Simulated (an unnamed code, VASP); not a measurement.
**SnS (Pnma): VASP beside the unnamed code**

Aim: how closely do two programs agree when they are given the same cell, functional and k mesh? The cell is taken from a series of runs on this material, whose earlier steps may have relaxed, scaled, displaced or heated it; both programs get it as it stands.

Calculated with the unnamed code; plane waves, with VASP 6.6.1 beside it; PBE.

## (1) Set-up

It takes space group Pnma (No. 62, orthorhombic). The conventional cell has a = 11.392 Å, b = 3.957 Å, c = 4.533 Å, α = 90.00°, β = 90.00°, γ = 90.00°. Nearest to Sn lie 3 S at 2.63 to 2.65 Å. Nearest to S lie 3 Sn at 2.63 to 2.65 Å. Farther neighbours and most contacts between anions are not listed.

## (2) the unnamed code: relaxation of cell and atoms, PBE

The unnamed code runs on its default PAW (the set named soft_2) files.

The relaxed volume is the usual yardstick between codes: in a stiff, nearly cubic crystal its relative difference is about their pressure difference at one cell divided by the bulk modulus.

input.yaml reads:

```yaml
crystal:
  lattice:
    - [11.3920185, 0.0, 0.0]
    - [0.0, 3.9568552, 0.0]
    - [0.0, 0.0, 4.5328107]
  atoms:
    - { symbol: Sn, position: [0.62163275, 0.25, 0.36953984] }
    - { symbol: Sn, position: [0.37836725, 0.75, 0.63046016] }
    - { symbol: Sn, position: [0.87836725, 0.75, 0.86953984] }
    - { symbol: Sn, position: [0.12163275, 0.25, 0.13046016] }
    - { symbol: S, position: [0.34749746, 0.25, 0.0105968] }
    - { symbol: S, position: [0.65250254, 0.75, 0.9894032] }
    - { symbol: S, position: [0.15250254, 0.75, 0.5105968] }
    - { symbol: S, position: [0.84749746, 0.25, 0.4894032] }
basis:
  ecutwfc: 420
  xc_grid: 2
hamiltonian:
  xc: pbe
kpoints:
  mp_grid: { grid: [3, 7, 6] }
scf:
  occupations: { method: fermi_dirac, width: 0.01 }
  max_iter: 150
output:
  forces: true
  stress: true
relax:
  f_tol: 0.01
  max_steps: 60
  cell: {}
checkpoint:
  write: "../pbe.run"
  compress: false
  write_wavefunctions: false
  write_every: 100000
```

On the command line:

```console
dft run input.yaml --threads 1 --pin off --max-ram 2355MiB --backend cpu --events-out ev --progress --plain --runs-dir out
```

Numbers of over 12 decimals in the logs are rounded to 6 here.

What it wrote:

```text
Engine: dft, aarch64-unknown-linux-gnu
Pseudopotentials: kind: paw
Pseudopotential: Sn, paw, valence charge 14, recommended cutoff 420 eV (normal), Sn.paw
Pseudopotential: S, paw, valence charge 6, recommended cutoff 420 eV (normal), S.paw
Functional definition: PBE
  parameter kappa = 0.804
  parameter beta = 0.066725
  exchange = pbe_x(kappa = kappa, mu = beta*pi^2/3)
  correlation = pbe_c(beta = beta)
Crystal: 8 atoms, lattice volume = 204.324 Å³
Basis set: ecut = 420 eV, 4017 PW (Γ), exchange–correlation on 160×54×64 points (8 copies of the dense FFT grid, shifted against one another)
Bands: 48, of which v1, the nominal top of the filled ones, is band 40 counted from 1 (39 counted from 0)
Symmetry: 8 space group operations
Space group: Pnma (ITA 62), of the structure as read, at distance tolerance 5.9e-5 Å
k-points: 32 of 126
Non-local potential: Sn, projectors of the file, l = 0: 2, l = 1: 2, l = 2: 2, l = 3: 2
Non-local potential: S, projectors of the file, l = 0: 2, l = 1: 2, l = 2: 2
PAW form: soft (Blöchl's): semilocal exchange-correlation on the pseudo side does not see the compensation charge
PAW one-centre angular grid: Sn, 590 points (default); XC on 64 Gauss nodes
PAW one-centre angular grid: S, 110 points (default); XC on 64 Gauss nodes
Initial density: superposition of atomic densities (neutral atoms: chi_scale 0, normalization atom), corrected by the library's trained network
Initial wavefunctions: pseudopotential atomic-orbital guess
Functional: x = pbe(κ = 0.804, μ = 0.219515), c = pbe(β = 0.066725)
SCF iter   1: F=—  HF=-27708.719861 eV  |F-HF|=—  |Δ(HF+E_count)|=         —  Δρ=1.83e-3  dr2=1.42e-2  ethr=1.77e-3  ⟨swp⟩=7.2  Hψ=6391  notcnv=0
preconditioner: auto → Resta (q_TF=auto, 2.334 Å⁻¹)  ε∞=3.1  [insulator: Δε(μ)=1.099 eV  Ē_g=16.181 eV  σ=0.010 eV  W_gap=1.00  n_scr=48 (ndim 8)  ℏωp=23.2 eV  f_vac=0.000  D(μ)=0.00/eV (n_scr^D=0)  ε∞_Penn≈3.1]
SCF iter   2: F=—  HF=-27708.715022 eV  |F-HF|=—  |Δ(HF+E_count)|=   4.84e-3  Δρ=7.23e-4  dr2=8.76e-4  ethr=1.77e-5  ⟨swp⟩=3.0  Hψ=3591  notcnv=0  defer=91
SCF iter   3: F=—  HF=-27708.715264 eV  |F-HF|=—  |Δ(HF+E_count)|=   2.42e-4  Δρ=3.67e-4  dr2=2.23e-4  ethr=1.09e-6  ⟨swp⟩=2.8  Hψ=2784  notcnv=0  defer=91
SCF iter   4: F=—  HF=-27708.715477 eV  |F-HF|=—  |Δ(HF+E_count)|=   2.14e-4  Δρ=7.93e-5  dr2=1.33e-5  ethr=2.79e-7  ⟨swp⟩=2.0  Hψ=1961  notcnv=0  defer=91
SCF iter   5: F=—  HF=-27708.715518 eV  |F-HF|=—  |Δ(HF+E_count)|=   4.08e-5  Δρ=1.51e-5  dr2=4.85e-7  ethr=1.66e-8  ⟨swp⟩=2.8  Hψ=2625  notcnv=0  defer=91
SCF iter   6: F=-27708.715519 eV  HF=-27708.715519 eV  |F-HF|=1.56e-8  |Δ(HF+E_count)|=   3.96e-7  Δρ=5.11e-6  dr2=5.29e-8  ethr=1.25e-10  ⟨swp⟩=5.0  Hψ=5892  notcnv=0
SCF 1 converged in 6 iterations: F = -27708.715519 eV  dr2 = 5.29e-8
  greatest PAW one-centre occupation: 0.992 electrons in one spin orbital (limit 2), on the Sn atom at site 3 (counted from 0), in its partial waves of l = 2
relax step   1: F+E_penalty+E_count = -27708.71551868 eV  Δ(F+E_penalty+E_count) = +0.000e0 eV  max|allowed force component| = 1.565e-1 eV/Å  Δτ_max = 0.0000 Å  P = +1.228 GPa  Ω = 204.324 Å³  (6 SCF iters, dr2 threshold 1.00e-7 eV, accepted)
[...]
relax step   4: F+E_penalty+E_count = -27708.74490621 eV  Δ(F+E_penalty+E_count) = -3.184e-3 eV  max|allowed force component| = 4.422e-2 eV/Å  Δτ_max = 0.0236 Å  P = +0.292 GPa  Ω = 203.829 Å³  energy of the carried Pulay correction = +9.183e-5 eV  (5 SCF iters, dr2 threshold 4.73e-7 eV, accepted)
[...]
relax step   5: F+E_penalty+E_count = -27708.74637601 eV  Δ(F+E_penalty+E_count) = -1.470e-3 eV  max|allowed force component| = 1.830e-2 eV/Å  Δτ_max = 0.0087 Å  P = -0.042 GPa  Ω = 205.252 Å³  energy of the carried Pulay correction = -1.718e-4 eV  (5 SCF iters, dr2 threshold 4.78e-7 eV, accepted)
[...]
relax step   6: F+E_penalty+E_count = -27708.74659174 eV  Δ(F+E_penalty+E_count) = -2.157e-4 eV  max|allowed force component| = 1.620e-3 eV/Å  Δτ_max = 0.0046 Å  P = -0.002 GPa  Ω = 205.337 Å³  energy of the carried Pulay correction = -1.874e-4 eV  (5 SCF iters, dr2 threshold 2.09e-8 eV, accepted)
[...]
relax step   7: F+E_penalty+E_count = -27708.74684153 eV  Δ(F+E_penalty+E_count) = -2.498e-4 eV  max|allowed force component| = 1.552e-3 eV/Å  Δτ_max = 0.0000 Å  P = -0.004 GPa  Ω = 205.337 Å³  stress off target by 1.52e-2 GPa  SCF on the basis re-selected at this cell (its energy is not comparable with the rows above)  (4 SCF iters)
basis re-selected at this cell: Δ(F+E_penalty+E_count) = -2.498e-4 eV, ΔP = -0.002 GPa vs the last step (what re-selecting the basis moved, of the pressure what is left beyond the Pulay correction that the steps carried, after the strain that the cell walked since its last selection, with what the two solves' SCF thresholds leave and, on support functions, any second-order correction that the steps lacked; it is no measure of the basis error at this ecutwfc). The dense FFT grid was sized anew with the basis: this SCF ran on 80×27×30 points, the steps before it on 80×27×32, so part of this shift can come from that change (see relax.cell in the input reference). [rest of the remark cut]
SCF converged after 4 iterations
Free energy (F): -27708.746842 eV
Harris-Foulkes:  -27708.746842 eV  (|F-HF|=0.00e0)
Internal energy: -27708.746842 eV  (E = F + TS)
E sigma→0 (E₀):  -27708.746842 eV
Fermi energy:    7.905721 eV
--- Per-component energies (eV) ---
  E_band       = -460.819039
  E_kinetic    = 1164.606182
  E_local      = -4510.407275  (includes V_loc(G=0)·N_el)
  E_nonlocal   = -16.609625
  E_hartree    = 2529.097083
  E_xc         = -1919.359440
  E_vxc        = -733.265140  (∫ρ·V_xc dr)
  E_paw        = -18935.745761  (= ΣΔE_a)
  E_vpaw       = -1423.337620  (= ΣTr[D̂ρ^β])
  E_aug_tail   = 0.000005  (compensation charges beyond the density's cutoff)
  E_ewald      = -6020.328012
  E_smearing   = -0.000000  (= −TS)
  E_closure    = 0.000000  (closes the sum)
  Σ components = -27708.746842   (vs F -27708.746842, Δ=0.00e0)
--- Forces (eV/Å), atoms counted from 1 ---
  atom   1  Sn     0.00008724     0.00000000     0.00153404
  atom   2  Sn    -0.00008724    -0.00000000    -0.00153404
  atom   3  Sn    -0.00008724     0.00000000     0.00153404
  atom   4  Sn     0.00008724    -0.00000000    -0.00153404
  atom   5  S     -0.00051606     0.00000000     0.00155216
  atom   6  S      0.00051606    -0.00000000    -0.00155216
  atom   7  S      0.00051606     0.00000000     0.00155216
  atom   8  S     -0.00051606    -0.00000000    -0.00155216
  max |Σ_I F_I| component: 0.00e0 eV/Å
--- Stress (GPa, compression-positive) ---
       -0.015217      -0.000000      -0.000000
       -0.000000       0.004953      -0.000000
       -0.000000      -0.000000      -0.001929
  P = ⅓ Tr σ = -0.0041 GPa (-0.041 kbar)
--- Relaxed structure (6 steps of the walk, 6 accepted, 1 SCFs on fresh bases) ---
  F+E_penalty+E_count = -27708.74684153 eV   max|allowed force component| = 1.552e-3 eV/Å   (the final SCF, on the basis selected at the relaxed cell)
  cell:  # Å, volume = 205.3367 Å³
    - [11.459123, 0, 0]
    - [0, 4.022997, 0]
    - [0, 0, 4.454157]
  atoms:
    - { symbol: Sn, position: [0.621769, 0.250000, 0.370071] }
    - { symbol: Sn, position: [0.378231, 0.75, 0.629929] }
    - { symbol: Sn, position: [0.878231, 0.75, 0.870071] }
    - { symbol: Sn, position: [0.121769, 0.250000, 0.129929] }
    - { symbol: S, position: [0.349806, 0.250000, 0.022444] }
    - { symbol: S, position: [0.650194, 0.75, 0.977556] }
    - { symbol: S, position: [0.150194, 0.75, 0.522444] }
    - { symbol: S, position: [0.849806, 0.250000, 0.477556] }
```

Run time: 87 s. Hardware: 1 thread of Arm Neoverse V2, shared host; peak memory 0.54 GiB.

Reading the cycles: dr2 is the Hartree energy of the density residual (eV), the measure of convergence; HF is the Harris–Foulkes estimate of the energy, which meets the free energy F at convergence.

## (3) VASP: relaxation of cell and atoms, PBE

The same cell, functional, mesh and smearing now go to VASP, with its own data sets.

Lines of VASP's logs that name or quote its potential files are left out.

INCAR reads:

```
SYSTEM = SnS
PREC = Accurate
ENCUT = 500
EDIFF = 1E-07
NELM = 120
ISMEAR = -1
SIGMA = 0.01
LREAL = .FALSE.
ALGO = Normal
GGA = PE
NBANDS = 49
LORBIT = 11
LWAVE = .FALSE.
LCHARG = .FALSE.
ISIF = 3
IBRION = 2
NSW = 80
EDIFFG = -0.005
LASPH = .TRUE.
GGA_COMPAT = .FALSE.
NELMIN = 4
EFERMI = MIDGAP
KPAR = 2
```

POSCAR reads:

```
SnS
1.0
   11.3920190000      0.0000000000      0.0000000000
    0.0000000000      3.9568550000      0.0000000000
    0.0000000000      0.0000000000      4.5328110000
Sn S
4 4
Direct
    0.6216327413      0.2500000632      0.3695397845
    0.3783672587      0.7499999368      0.6304602155
    0.8783672148      0.7499999368      0.8695396742
    0.1216327852      0.2500000632      0.1304601052
    0.3474974015      0.2500000632      0.0105967357
    0.6525025107      0.7499999368      0.9894030437
    0.1525025546      0.7499999368      0.5105968460
    0.8474974454      0.2500000632      0.4894031540
```

KPOINTS reads:

```
Automatic mesh
0
Gamma
3 7 6
0 0 0
```

PAW data sets: Sn_d and S (PBE family, release 64).

On the command line:

```console
mpirun -np 2 vasp_std
```

What it wrote:

```text
[banner, memory and clock lines left out]
running    2 mpi-ranks, on    1 nodes
 distrk:  each k-point on    1 cores,    2 groups
 distr:  one band on    1 cores,    1 groups

 POSCAR found type information on POSCAR SnS
 POSCAR found :  2 types and       8 ions
 LDA part: xc-table for (Slater+PW92), standard interpolation
 POSCAR, INCAR and KPOINTS ok, starting setup
 FFT: planning ... GRIDC
 FFT: planning ... GRID_SOFT
 FFT: planning ... GRID
 WAVECAR not read
 entering main loop
       N       E                     dE             d eps       ncg     rms          rms(c)
DAV:   1     0.885534669720E+03    0.88553E+03   -0.36196E+04  3345   0.209E+03
DAV:   2     0.121534313140E+03   -0.76400E+03   -0.74035E+03  3152   0.605E+02
DAV:   3    -0.257717805839E+02   -0.14731E+03   -0.14017E+03  3779   0.208E+02
DAV:   4    -0.363809385200E+02   -0.10609E+02   -0.10448E+02  3726   0.567E+01
DAV:   5    -0.367874155403E+02   -0.40648E+00   -0.40551E+00  3908   0.117E+01    0.117E+01
DAV:   6    -0.354191653522E+02    0.13683E+01   -0.29626E+00  4402   0.821E+00    0.783E+00
DAV:   7    -0.354368045589E+02   -0.17639E-01   -0.10234E+00  3999   0.343E+00    0.288E+00
DAV:   8    -0.354288321076E+02    0.79725E-02   -0.10922E-01  4307   0.202E+00    0.478E-01
DAV:   9    -0.354288440928E+02   -0.11985E-04   -0.16344E-02  3983   0.776E-01    0.162E-01
DAV:  10    -0.354290598711E+02   -0.21578E-03   -0.13190E-03  4108   0.183E-01    0.105E-01
DAV:  11    -0.354292079208E+02   -0.14805E-03   -0.41573E-04  4478   0.989E-02    0.309E-02
DAV:  12    -0.354291911229E+02    0.16798E-04   -0.90274E-05  4387   0.454E-02    0.122E-02
DAV:  13    -0.354291948588E+02   -0.37359E-05   -0.12513E-05  3822   0.167E-02    0.580E-03
DAV:  14    -0.354291952324E+02   -0.37359E-06   -0.12713E-06  3530   0.570E-03    0.240E-03
DAV:  15    -0.354291951634E+02    0.69038E-07   -0.18026E-07  2540   0.277E-03
   1 F= -.35429195E+02 E0= -.35429195E+02  d E =-.354292E+02
[... from here on, the cycles between the ionic steps are left out ...]
   2 F= -.35445511E+02 E0= -.35445511E+02  d E =-.163154E-01
   3 F= -.35449145E+02 E0= -.35449145E+02  d E =-.199503E-01
   6 F= -.35457965E+02 E0= -.35457965E+02  d E =-.881996E-02
   7 F= -.35459883E+02 E0= -.35459883E+02  d E =-.191710E-02
   8 F= -.35460174E+02 E0= -.35460174E+02  d E =-.220807E-02
   9 F= -.35458890E+02 E0= -.35458890E+02  d E =0.128344E-02
  10 F= -.35460424E+02 E0= -.35460424E+02  d E =-.250394E-03
  11 F= -.35460655E+02 E0= -.35460655E+02  d E =-.230700E-03
  12 F= -.35460778E+02 E0= -.35460778E+02  d E =-.353866E-03
  13 F= -.35460915E+02 E0= -.35460915E+02  d E =-.137469E-03
 trial-energy change:   -0.000137  1 .order   -0.000135   -0.000191   -0.000079
 step:   2.0816(harm=  2.2446)  dis= 0.00275  next Energy=   -35.460939 (dE=-0.161E-03)
 bond charge predicted
       N       E                     dE             d eps       ncg     rms          rms(c)
DAV:   1    -0.354610229013E+02   -0.10758E-03   -0.27799E-02  4504   0.830E-01    0.802E-02
DAV:   2    -0.354609748450E+02    0.48056E-04   -0.73758E-04  3890   0.184E-01    0.323E-02
DAV:   3    -0.354609536453E+02    0.21200E-04   -0.70136E-05  4131   0.631E-02    0.156E-02
DAV:   4    -0.354609468864E+02    0.67589E-05   -0.11182E-05  4236   0.242E-02    0.502E-03
DAV:   5    -0.354609447663E+02    0.21201E-05   -0.20710E-06  4212   0.942E-03    0.230E-03
DAV:   6    -0.354609445255E+02    0.24078E-06   -0.14130E-07  1911   0.346E-03    0.161E-03
DAV:   7    -0.354609440143E+02    0.51129E-06   -0.30624E-08  1681   0.159E-03    0.275E-04
DAV:   8    -0.354609439926E+02    0.21648E-07   -0.21816E-08  1624   0.161E-03
  14 F= -.35460944E+02 E0= -.35460944E+02  d E =-.166213E-03
 curvature:  -2.10 expect dE=-0.455E-04 dE for cont linesearch -0.834E-06
 trial: gam= 0.30439 g(F)=  0.350E-05 g(S)=  0.182E-04 ort = 0.106E-04 (trialstep = 0.147E+01)
 search vector abs. value=  0.541E-04
 reached required accuracy - stopping structural energy minimisation
```

(Part 1 of 2 ends here.)

[Lines on the potential files, build, host, timing and source positions are cut from VASP's logs without a mark.]

[Logs are printed without paths, hosts, clocks, repeated set-up lines and the standing remarks that a program may print on its own settings, such as how far it seeks lower states.]

[Hosts, paths, dates, database ids (printed as entryN), source tags and the programs' standing remarks are cut or masked in the printed files.]

[VASP runs that did not converge can be left out without a line of their own.]
